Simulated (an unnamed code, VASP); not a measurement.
**ZrO2: VASP beside the unnamed code**

One calculation is typed for both programs; each brings its own data sets. How far apart do they land? The cell is taken from a series of runs on this material, whose earlier steps may have relaxed, scaled, displaced or heated it; both programs get it as it stands.

Program: the unnamed code. Level of theory: plane waves, with VASP 6.6.1 beside it; LDA. Results are calculated unless marked as measured.

### 1. Starting point

Symmetry: P4_2/nmc, No. 137, tetragonal system. The conventional cell has a = 3.538 Å, b = 3.538 Å, c = 5.066 Å, α = 90.00°, β = 90.00°, γ = 90.00°. Nearest to O lie 4 Zr at 2.07 to 2.29 Å. Nearest to Zr lie 8 O at 2.07 to 2.29 Å. Farther neighbours and most contacts between anions are not listed.

As a file:

```cif
data_structure
_symmetry_space_group_name_H-M 'P4_2/nmc:1'
_symmetry_Int_Tables_number 137
_cell_length_a 3.5381
_cell_length_b 3.5381
_cell_length_c 5.0662
_cell_angle_alpha 90.000
_cell_angle_beta 90.000
_cell_angle_gamma 90.000
_cell_volume 63.42
loop_
_atom_site_label
_atom_site_type_symbol
_atom_site_symmetry_multiplicity
_atom_site_Wyckoff_symbol
_atom_site_fract_x
_atom_site_fract_y
_atom_site_fract_z
_atom_site_occupancy
O1 O 4 d 0.00000 0.50000 0.21143 1
Zr1 Zr 2 a 0.00000 0.00000 0.00000 1
```

### 2. VASP: zone-centre phonons, LDA

Second derivatives magnify differences that forces hide, and they need a tight electronic threshold.

Lines of VASP's logs that name or quote its potential files are left out.

File INCAR:

```
SYSTEM = ZrO2
PREC = Accurate
ENCUT = 600
EDIFF = 1E-08
NELM = 120
ISMEAR = 0
SIGMA = 0.01
LREAL = .FALSE.
ALGO = Normal
GGA = CA
NBANDS = 30
LASPH = .TRUE.
LORBIT = 11
LWAVE = .FALSE.
LCHARG = .FALSE.
ISIF = 2
IBRION = 8
LEPSILON = .TRUE.
GGA_COMPAT = .FALSE.
EFERMI = MIDGAP
KPAR = 2
```

File POSCAR:

```
ZrO2
1.0
    3.5381010155      0.0000000000      0.0000000000
    0.0000000000      3.5381010155      0.0000000000
    0.0000000000      0.0000000000      5.0661525404
O Zr
4 2
Direct
    0.0000000000      0.5000000000      0.2114271930
    0.0000000000      0.5000000000      0.7114271930
    0.5000000000      0.0000000000      0.2885728070
    0.5000000000      0.0000000000      0.7885728070
    0.0000000000      0.0000000000      0.0000000000
    0.5000000000      0.5000000000      0.5000000000
```

File KPOINTS:

```
Automatic mesh
0
Gamma
8 8 6
0 0 0
```

The projector-augmented-wave data sets are O and Zr_sv (LDA family, release 64).

The run is started by

```sh
$ mpirun -np 2 vasp_std
```

Numbers of over 12 decimals in the logs are rounded to 6 here.

Log:

```text
[banner, memory and clock lines left out]
running    2 mpi-ranks, on    1 nodes
 distrk:  each k-point on    1 cores,    2 groups
 distr:  one band on    1 cores,    1 groups

 POSCAR found type information on POSCAR O Zr
 POSCAR found :  2 types and       6 ions
 LDA part: xc-table for (Slater(with rela. corr.)+CA(PZ))
 , standard interpolation
 POSCAR, INCAR and KPOINTS ok, starting setup
 FFT: planning ... GRIDC
 FFT: planning ... GRID_SOFT
 FFT: planning ... GRID
 WAVECAR not read
 entering main loop
       N       E                     dE             d eps       ncg     rms          rms(c)
DAV:   1     0.479969987526E+03    0.47997E+03   -0.30219E+04  3600   0.185E+03
DAV:   2    -0.423350484586E+02   -0.52231E+03   -0.50250E+03  4660   0.467E+02
DAV:   3    -0.731188062140E+02   -0.30784E+02   -0.30628E+02  5284   0.109E+02
DAV:   4    -0.746664778626E+02   -0.15477E+01   -0.15461E+01  5294   0.197E+01
DAV:   5    -0.746963791374E+02   -0.29901E-01   -0.29899E-01  4662   0.259E+00    0.401E+01
DAV:   6    -0.629326351113E+02    0.11764E+02   -0.61439E+01  4292   0.499E+01    0.174E+01
DAV:   7    -0.628896034230E+02    0.43032E-01   -0.41282E+00  5138   0.120E+01    0.974E+00
DAV:   8    -0.628141193698E+02    0.75484E-01   -0.38893E-01  4384   0.451E+00    0.811E-01
DAV:   9    -0.628070516900E+02    0.70677E-02   -0.89103E-02  4534   0.158E+00    0.492E-01
DAV:  10    -0.628063686207E+02    0.68307E-03   -0.18264E-02  4194   0.103E+00    0.289E-01
DAV:  11    -0.628062720985E+02    0.96522E-04   -0.29205E-03  4276   0.400E-01    0.131E-01
DAV:  12    -0.628061855221E+02    0.86576E-04   -0.36285E-04  4088   0.131E-01    0.165E-02
DAV:  13    -0.628061871934E+02   -0.16713E-05   -0.29383E-05  5184   0.355E-02    0.950E-03
DAV:  14    -0.628061872027E+02   -0.93287E-08   -0.40370E-07  4382   0.389E-03    0.258E-03
DAV:  15    -0.628061872136E+02   -0.10841E-07   -0.33276E-08  4196   0.116E-03    0.146E-04
DAV:  16    -0.628061872139E+02   -0.32105E-09   -0.36099E-09  2538   0.417E-04
   1 F= -.62806187E+02 E0= -.62806187E+02  d E =0.000000E+00
 Linear response reoptimize wavefunctions to high precision
DAV:   1    -0.628061872139E+02    0.14552E-10   -0.26558E-09  2834   0.312E-04
DAV:   2    -0.628061872140E+02   -0.74579E-10   -0.49950E-10  2442   0.126E-04
 Linear response G [H, r] |phi>, progress :
  Direction:   1
       N       E                     dE             d eps       ncg     rms
RMM:   1    -0.187742657402E+03   -0.18774E+03    0.13529E+03  8007   0.191E+02
RMM:   2    -0.185015502455E+03    0.27272E+01   -0.62298E+01  6757   0.382E+01
RMM:   3    -0.188360647288E+03   -0.33451E+01   -0.19504E+01  8331   0.130E+01
RMM:   4    -0.188820412531E+03   -0.45977E+00   -0.27902E+00  8665   0.509E+00
RMM:   5    -0.188907162606E+03   -0.86750E-01   -0.46690E-01  8791   0.185E+00
RMM:   6    -0.188920734116E+03   -0.13572E-01   -0.90569E-02  8849   0.760E-01
RMM:   7    -0.188923106708E+03   -0.23726E-02   -0.21605E-02  8911   0.323E-01
RMM:   8    -0.188923541563E+03   -0.43485E-03   -0.77373E-03  9069   0.156E-01
RMM:   9    -0.188923683720E+03   -0.14216E-03   -0.30025E-03  9074   0.797E-02
RMM:  10    -0.188923716828E+03   -0.33108E-04   -0.14208E-03  9128   0.442E-02
RMM:  11    -0.188923729893E+03   -0.13065E-04   -0.80727E-04  9004   0.257E-02
RMM:  12    -0.188923734146E+03   -0.42529E-05   -0.70304E-04  8861   0.162E-02
RMM:  13    -0.188923735274E+03   -0.11281E-05   -0.33426E-04  8767   0.111E-02
RMM:  14    -0.188923736216E+03   -0.94179E-06   -0.24615E-04  8623   0.833E-03
RMM:  15    -0.188923736321E+03   -0.10493E-06   -0.12513E-04  8453   0.682E-03
RMM:  16    -0.188923736423E+03   -0.10192E-06   -0.12254E-04  8263   0.599E-03
RMM:  17    -0.188923736457E+03   -0.34312E-07   -0.67266E-05  8043   0.553E-03
RMM:  18    -0.188923736529E+03   -0.71774E-07   -0.12706E-04  7769   0.527E-03
RMM:  19    -0.188923736502E+03    0.26751E-07   -0.52631E-05  7533   0.512E-03
RMM:  20    -0.188923736506E+03   -0.36986E-08   -0.10419E-04  7360   0.503E-03
 Linear response G [H, r] |phi>, progress :
  Direction:   2
       N       E                     dE             d eps       ncg     rms
RMM:   1    -0.178769986811E+03   -0.17877E+03    0.14874E+03  7997   0.193E+02
RMM:   2    -0.179606829047E+03   -0.83684E+00   -0.70215E+01  6793   0.370E+01
RMM:   3    -0.182573532419E+03   -0.29667E+01   -0.16199E+01  7884   0.117E+01
RMM:   4    -0.182963791623E+03   -0.39026E+00   -0.26152E+00  8415   0.477E+00
RMM:   5    -0.183040408499E+03   -0.76617E-01   -0.44598E-01  8498   0.174E+00
RMM:   6    -0.183051768596E+03   -0.11360E-01   -0.90699E-02  8613   0.729E-01
RMM:   7    -0.183054012427E+03   -0.22438E-02   -0.24919E-02  8550   0.322E-01
RMM:   8    -0.183054405373E+03   -0.39295E-03   -0.36464E-03  8597   0.157E-01
RMM:   9    -0.183054578666E+03   -0.17329E-03   -0.92951E-04  8497   0.811E-02
RMM:  10    -0.183054610067E+03   -0.31401E-04   -0.58665E-04  8458   0.446E-02
[...]
RMM:   4    -0.361718991041E+00   -0.16619E-02   -0.84494E-04 14419   0.140E-01    0.193E-02
RMM:   5    -0.361892278836E+00   -0.17329E-03   -0.27269E-04 17421   0.505E-02    0.797E-03
RMM:   6    -0.361910830151E+00   -0.18551E-04   -0.33186E-05 18141   0.176E-02    0.416E-03
RMM:   7    -0.361892306966E+00    0.18523E-04   -0.47440E-06 17950   0.749E-03    0.102E-03
[...]
Born effective charge ion    1 direction 2 :   0.000  -3.488   0.000
 Linear response progress:
  Degree of freedom:   3/  5
       N       E                     dE             d eps       ncg     rms          rms(c)
RMM:   1    -0.382646120122E+00   -0.38265E+00    0.16157E-01 12975   0.296E+00
RMM:   2    -0.368400378537E+00    0.14246E-01   -0.19830E-02 11102   0.616E-01    0.389E-01
RMM:   3    -0.369761358775E+00   -0.13610E-02   -0.38448E-03 11587   0.257E-01    0.238E-01
RMM:   4    -0.371456377973E+00   -0.16950E-02   -0.14277E-03 11938   0.161E-01    0.619E-02
RMM:   5    -0.371608328529E+00   -0.15195E-03   -0.38954E-04 13172   0.637E-02    0.184E-02
RMM:   6    -0.371612071755E+00   -0.37432E-05   -0.50867E-05 14077   0.274E-02    0.870E-03
RMM:   7    -0.371602446141E+00    0.96256E-05   -0.12840E-05 13893   0.136E-02    0.541E-03
RMM:   8    -0.371588673411E+00    0.13773E-04   -0.99076E-06 13657   0.826E-03    0.898E-04
RMM:   9    -0.371592664820E+00   -0.39914E-05   -0.11909E-05 14913   0.383E-03    0.844E-04
RMM:  10    -0.371592882241E+00   -0.21742E-06   -0.22295E-06 14556   0.204E-03    0.245E-04
RMM:  11    -0.371592972667E+00   -0.90426E-07   -0.62717E-06 15282   0.111E-03    0.106E-04
RMM:  12    -0.371592598110E+00    0.37456E-06   -0.14873E-06 15110   0.604E-04    0.646E-05
RMM:  13    -0.371592856427E+00   -0.25832E-06   -0.34536E-06 14825   0.368E-04    0.275E-05
RMM:  14    -0.371592872875E+00   -0.16448E-07   -0.22069E-06 15125   0.243E-04    0.154E-05
RMM:  15    -0.371592725891E+00    0.14698E-06   -0.68081E-07 15700   0.169E-04    0.176E-05
RMM:  16    -0.371592741004E+00   -0.15113E-07   -0.55526E-07 15044   0.130E-04    0.286E-05
RMM:  17    -0.371592695885E+00    0.45120E-07   -0.10551E-07 14045   0.113E-04    0.174E-05
RMM:  18    -0.371592689320E+00    0.65650E-08    0.71305E-09 14531   0.102E-04    0.114E-05
 first order change of Fermi-energy   0.28498E+00
 force on displaced ion       1 direction 3 :   0.000   0.000 -14.422
 Born effective charge ion    1 direction 3 :   0.000   0.000  -2.590
 Linear response progress:
  Degree of freedom:   4/  5
       N       E                     dE             d eps       ncg     rms          rms(c)
RMM:   1    -0.724927351273E+00   -0.72493E+00    0.19891E+00  9552   0.107E+01
RMM:   2    -0.675620551612E+00    0.49307E-01   -0.15514E-01 12209   0.207E+00    0.263E-01
RMM:   3    -0.677700058281E+00   -0.20795E-02   -0.37544E-02 15307   0.625E-01    0.126E-01
RMM:   4    -0.679547016797E+00   -0.18470E-02   -0.10325E-02 18639   0.262E-01    0.621E-02
RMM:   5    -0.679859221893E+00   -0.31221E-03   -0.66854E-04 18510   0.911E-02    0.212E-02
RMM:   6    -0.679806815635E+00    0.52406E-04   -0.16391E-04 19444   0.437E-02    0.271E-03
RMM:   7    -0.679786428262E+00    0.20387E-04   -0.40631E-05 19405   0.206E-02    0.196E-03
RMM:   8    -0.679784129723E+00    0.22985E-05   -0.20791E-05 19728   0.114E-02    0.817E-04
RMM:   9    -0.679788988764E+00   -0.48590E-05   -0.99500E-06 19826   0.678E-03    0.197E-04
RMM:  10    -0.679792332557E+00   -0.33438E-05   -0.61553E-06 20296   0.434E-03    0.233E-04
RMM:  11    -0.679793464754E+00   -0.11322E-05   -0.39120E-06 20203   0.287E-03    0.226E-04
RMM:  12    -0.679787109836E+00    0.63549E-05   -0.24876E-06 18512   0.232E-03    0.578E-04
RMM:  13    -0.679797977141E+00   -0.10867E-04   -0.18620E-06 16218   0.208E-03    0.957E-05
RMM:  14    -0.679798708942E+00   -0.73180E-06   -0.15029E-06 19976   0.131E-03    0.868E-05
RMM:  15    -0.679799400880E+00   -0.69194E-06   -0.90671E-07 20086   0.970E-04    0.797E-05
RMM:  16    -0.679800197016E+00   -0.79614E-06   -0.57944E-07 20294   0.759E-04    0.705E-05
RMM:  17    -0.679801510896E+00   -0.13139E-05   -0.41341E-07 18827   0.625E-04    0.474E-05
RMM:  18    -0.679803338225E+00   -0.18273E-05   -0.33921E-07 18151   0.537E-04    0.110E-05
RMM:  19    -0.679802702164E+00    0.63606E-06   -0.25162E-07 19025   0.428E-04    0.311E-05
RMM:  20    -0.679803349792E+00   -0.64763E-06   -0.37673E-08 18951   0.365E-04    0.139E-05
RMM:  21    -0.679803496878E+00   -0.14709E-06   -0.67008E-08 20566   0.307E-04    0.134E-05
RMM:  22    -0.679803503728E+00   -0.68501E-08   -0.26591E-08 19902   0.265E-04    0.191E-05
 first order change of Fermi-energy  -0.12091E-04
 force on displaced ion       5 direction 1 :  -9.912   0.000   0.001
 Born effective charge ion    5 direction 1 :   5.741   0.000   0.000
 Linear response progress:
  Degree of freedom:   5/  5
       N       E                     dE             d eps       ncg     rms          rms(c)
RMM:   1    -0.785120340503E+00   -0.78512E+00    0.19012E+00  7855   0.103E+01
RMM:   2    -0.739483156655E+00    0.45637E-01   -0.13337E-01  9394   0.204E+00    0.276E-01
RMM:   3    -0.741321869175E+00   -0.18387E-02   -0.42360E-02 12178   0.674E-01    0.155E-01
RMM:   4    -0.743392179743E+00   -0.20703E-02   -0.11757E-02 12728   0.327E-01    0.775E-02
RMM:   5    -0.743879631861E+00   -0.48745E-03   -0.91642E-04 14629   0.104E-01    0.490E-02
RMM:   6    -0.744063815416E+00   -0.18418E-03   -0.19374E-04 13795   0.532E-02    0.414E-03
RMM:   7    -0.744008465151E+00    0.55350E-04   -0.66972E-05 14710   0.241E-02    0.366E-03
RMM:   8    -0.743982942236E+00    0.25523E-04   -0.18857E-05 14858   0.119E-02    0.184E-03
RMM:   9    -0.743977648811E+00    0.52934E-05   -0.10514E-05 15242   0.602E-03    0.126E-03
RMM:  10    -0.743972975100E+00    0.46737E-05   -0.15294E-06 14781   0.365E-03    0.401E-04
RMM:  11    -0.743973856850E+00   -0.88175E-06   -0.33447E-06 15153   0.205E-03    0.858E-05
RMM:  12    -0.743972719137E+00    0.11377E-05   -0.14064E-06 15625   0.126E-03    0.945E-05
RMM:  13    -0.743972696904E+00    0.22234E-07   -0.76825E-07 15896   0.764E-04    0.778E-05
RMM:  14    -0.743972626509E+00    0.70394E-07   -0.23304E-07 15122   0.523E-04    0.133E-04
RMM:  15    -0.743972067273E+00    0.55924E-06    0.14088E-07 13977   0.396E-04    0.830E-05
RMM:  16    -0.743971942181E+00    0.12509E-06    0.38367E-07 14596   0.307E-04    0.149E-04
RMM:  17    -0.743971937431E+00    0.47494E-08    0.47984E-07 15287   0.210E-04    0.159E-04
RMM:  18    -0.743971928350E+00    0.90813E-08    0.33797E-07 15897   0.166E-04    0.164E-04
RMM:  19    -0.743971873582E+00    0.54768E-07    0.69838E-07 14674   0.150E-04    0.177E-04
 first order change of Fermi-energy  -0.37485E-04
 force on displaced ion       5 direction 3 :   0.000   0.000 -26.909
 Born effective charge ion    5 direction 3 :   0.000   0.000   5.179
 Born effective charges drift removed
 Linear response finished
```

(Continued in part 2 of 3.)

[Lines on the potential files, build, host, timing and source positions are cut from VASP's logs without a mark.]

[Logs are printed without paths, hosts, clocks, repeated set-up lines and the standing remarks that a program may print on its own settings, such as how far it seeks lower states.]

[Hosts, paths, dates, database ids (printed as entryN), source tags and the programs' standing remarks are cut or masked in the printed files.]

[VASP runs that did not converge can be left out without a line of their own.]
